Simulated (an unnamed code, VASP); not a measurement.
# Ga12Ge13O44 (amorphous 32Ga2O3-68GeO2 (mol %)) in two plane-wave programs

One calculation is typed for both programs; each brings its own data sets. How far apart do they land? The cell is taken from a series of runs on this material, whose earlier steps may have relaxed, scaled, displaced or heated it; both programs get it as it stands.

Program: the unnamed code. Level of theory: plane waves, with VASP 6.6.1 beside it; PBE. Results are calculated unless marked as measured.

## (1) The structure

The cell holds 69 atoms: 12 Ga, 13 Ge and 44 O. Its edges and angles: a = 10.328 Å, b = 10.328 Å, c = 10.328 Å, α = 90.0°, β = 90.0°, γ = 90.0°. As first built, before any earlier steps moved the atoms or strained the cell (in the runner's words): 69 atoms (12 Fe, 13 Ge, 44 O) placed at random at 3.56 g/cm^3, melted at 5000 K for 10 ps at fixed volume with the Morse and Coulomb pair potential with partial charges (Pedone, Malavasi, Menziani, Cormack and Segre, J. Phys. Chem. B 110, 11780 (2006)). Quenched from 5000 K to 300 K at 20 K/ps and fixed volume, held 5 ps, then minimised at fixed cell. Then Fe was replaced by Ga and the cell scaled by 1.006 (the potential has no terms for the new elements, so the cell is a start for a DFT relaxation).

## (2) VASP: single point, PBE

With cell and atoms fixed, the geometry can't cause a difference; cores, projectors, grids and the points listed under the comparison can.

Lines of VASP's logs that name or quote its potential files are left out.

The input, INCAR:

```
SYSTEM = Ga12Ge13O44
PREC = Accurate
ENCUT = 600
EDIFF = 1E-06
NELM = 120
ISMEAR = -1
SIGMA = 0.05
LREAL = Auto
ALGO = Normal
GGA = PE
NBANDS = 352
LORBIT = 11
LWAVE = .FALSE.
LCHARG = .FALSE.
ISIF = 2
LASPH = .TRUE.
GGA_COMPAT = .FALSE.
EFERMI = MIDGAP
NCORE = 2
```

The input, POSCAR:

```
Ga12Ge13O44
1.0
   10.3277000000      0.0000000000      0.0000000000
    0.0000000000     10.3277000000      0.0000000000
    0.0000000000      0.0000000000     10.3277000000
Ga Ge O
12 13 44
Direct
    0.2015800000      0.6473600000      0.4616300000
    0.2631600000      0.8848800000      0.2531300000
    0.2562500000      0.9627200000      0.5782200000
    0.7390800000      0.5666800000      0.5569100000
    0.0376400000      0.1028100000      0.6905800000
    0.7671300000      0.3028200000      0.6625100000
    0.9775400000      0.8027600000      0.6074500000
    0.1254900000      0.9478700000      0.9242100000
    0.7521400000      0.2679800000      0.3521300000
    0.0578300000      0.3961600000      0.6703200000
    0.5093300000      0.1038800000      0.4791300000
    0.4943100000      0.7800600000      0.4344400000
    0.3476800000      0.2305200000      0.7359600000
    0.4081700000      0.6026400000      0.1707300000
    0.3229900000      0.3202800000      0.2999700000
    0.7276500000      0.5105200000      0.1143500000
    0.8997000000      0.5777100000      0.8345200000
    0.8059100000      0.0979100000      0.9153900000
    0.4291600000      0.5500500000      0.6658900000
    0.2051300000      0.6232700000      0.9035700000
    0.7204200000      0.9886000000      0.6422000000
    0.6618600000      0.0152600000      0.1953200000
    0.7793000000      0.7317500000      0.3335800000
    0.3805500000      0.1100900000      0.0472700000
    0.0715600000      0.1401000000      0.3704100000
    0.1804500000      0.7295400000      0.3039300000
    0.1741600000      0.9826700000      0.7513400000
    0.1272700000      0.7677500000      0.9257000000
    0.8079500000      0.6206900000      0.2164300000
    0.3890400000      0.1028100000      0.6328900000
    0.3745100000      0.9370100000      0.4246300000
    0.6728600000      0.1454600000      0.5961000000
    0.4103200000      0.3811100000      0.6865900000
    0.7188600000      0.8728500000      0.2669000000
    0.1211100000      0.0816200000      0.5208700000
    0.3472600000      0.2345900000      0.1550600000
    0.9437300000      0.2503000000      0.6402600000
    0.7341500000      0.3644600000      0.1938600000
    0.5637600000      0.5582100000      0.1179300000
    0.3185500000      0.6090800000      0.7798100000
    0.8059000000      0.5399200000      0.9657800000
    0.9700100000      0.0632800000      0.8838800000
    0.3852100000      0.6470900000      0.5287900000
    0.4260700000      0.2516600000      0.4089900000
    0.5937600000      0.5748000000      0.6715900000
    0.4275700000      0.7529600000      0.2469600000
    0.6391600000      0.1122400000      0.3304700000
    0.7697900000      0.2440300000      0.8442100000
    0.0664700000      0.5275100000      0.8498300000
    0.2990700000      0.5999800000      0.0417900000
    0.1355900000      0.0157100000      0.2791900000
    0.3530900000      0.4837800000      0.2787200000
    0.5107400000      0.0285200000      0.1192700000
    0.8733200000      0.7163200000      0.4736300000
    0.9119100000      0.1760500000      0.3562400000
    0.7644200000      0.0655100000      0.0728900000
    0.8867200000      0.9677400000      0.6166200000
    0.7207300000      0.9948400000      0.8089500000
    0.6098100000      0.9032200000      0.5498500000
    0.6438800000      0.6664300000      0.4147900000
    0.1679900000      0.2766500000      0.3467300000
    0.1519900000      0.8032200000      0.5613000000
    0.1207300000      0.5177200000      0.5571900000
    0.1815400000      0.2625700000      0.7323500000
    0.9022000000      0.7223300000      0.7537100000
    0.2629400000      0.9890900000      0.0452900000
    0.7347900000      0.3905100000      0.4916500000
    0.8597200000      0.4838000000      0.6984600000
    0.3870000000      0.1769800000      0.8922800000
```

The input, KPOINTS:

```
Automatic mesh
0
Gamma
1 1 1
0 0 0
```

PAW data sets: Ga_d, Ge_d and O (PBE family, release 64).

Run with:

```bash
mpirun -np 8 vasp_gam
```

Numbers of over 12 decimals in the logs are rounded to 6 here.

The program printed:

```text
[banner, memory and clock lines left out]
running    8 mpi-ranks, on    1 nodes
[...]
LDA part: xc-table for (Slater+PW92), standard interpolation
 POSCAR, INCAR and KPOINTS ok, starting setup
[...]
entering main loop
       N       E                     dE             d eps       ncg     rms          rms(c)
DAV:   1     0.190519826822E+05    0.19052E+05   -0.23361E+05   840   0.436E+03
DAV:   2     0.482029483603E+04   -0.14232E+05   -0.13245E+05   704   0.129E+03
DAV:   3     0.357029666636E+03   -0.44633E+04   -0.42173E+04   872   0.429E+02
DAV:   4    -0.414991703037E+03   -0.77202E+03   -0.75233E+03   840   0.191E+02
[...]
DAV:  19    -0.414478249181E+03   -0.24293E-05   -0.40765E-05   976   0.193E-02    0.832E-03
DAV:  20    -0.414478247976E+03    0.12055E-05   -0.86468E-06   832   0.122E-02    0.419E-03
DAV:  21    -0.414478247502E+03    0.47377E-06   -0.19856E-06   496   0.793E-03
   1 F= -.41447825E+03 E0= -.41447803E+03  d E =-.443083E-03
```

From OUTCAR (step 2):

```text
 POSITION                                       TOTAL-FORCE (eV/Angst)
 -----------------------------------------------------------------------------------
      2.08186      6.68574      4.76758        -0.290252      0.219271      0.477371
      2.71784      9.13878      2.61425        -1.179959     -0.120013      1.239755
      2.64647      9.94268      5.97168        -0.790330      0.440568     -0.153839
      7.63300      5.85250      5.75160        -1.012550      0.156586     -0.094500
      0.38873      1.06179      7.13210         0.265740      0.040045      0.194792
      7.92269      3.12743      6.84220         0.609342     -1.314651      0.673455
     10.09574      8.29066      6.27356        -0.512983      0.106737      0.229167
      1.29602      9.78932      9.54496         0.586315     -0.227556     -0.661564
      7.76788      2.76762      3.63669         1.023503      0.473248     -0.969568
      0.59725      4.09142      6.92286         1.133578     -0.010568     -0.748335
      5.26021      1.07284      4.94831        -0.467202      0.538389      0.088703
      5.10509      8.05623      4.48677        -0.043651     -0.376054      0.341555
      3.59073      2.38074      7.60077        -0.590258      1.007000      0.314441
      4.21546      6.22389      1.76325         0.275385     -0.846683     -0.627333
[...]
-----------------------------------------------------------------------------------
    total drift:                                0.008446      0.002357      0.002263

  FREE ENERGIE OF THE ION-ELECTRON SYSTEM (eV)
  ---------------------------------------------------
  free  energy   TOTEN  =      -414.4782475020 eV

  energy  without entropy=     -414.4778044194  energy(sigma->0) =     -414.47802596

[... 2 further parts left out ...]
```

The run ends at a pressure of -2.75 GPa, with forces up to 2.4 eV/Å.

(Continued in part 2 of 2.)

[Lines on the potential files, build, host, timing and source positions are cut from VASP's logs without a mark.]

[Logs are printed without paths, hosts, clocks, repeated set-up lines and the standing remarks that a program may print on its own settings, such as how far it seeks lower states.]

[Hosts, paths, dates, database ids (printed as entryN), source tags and the programs' standing remarks are cut or masked in the printed files.]

[VASP runs that did not converge can be left out without a line of their own.]
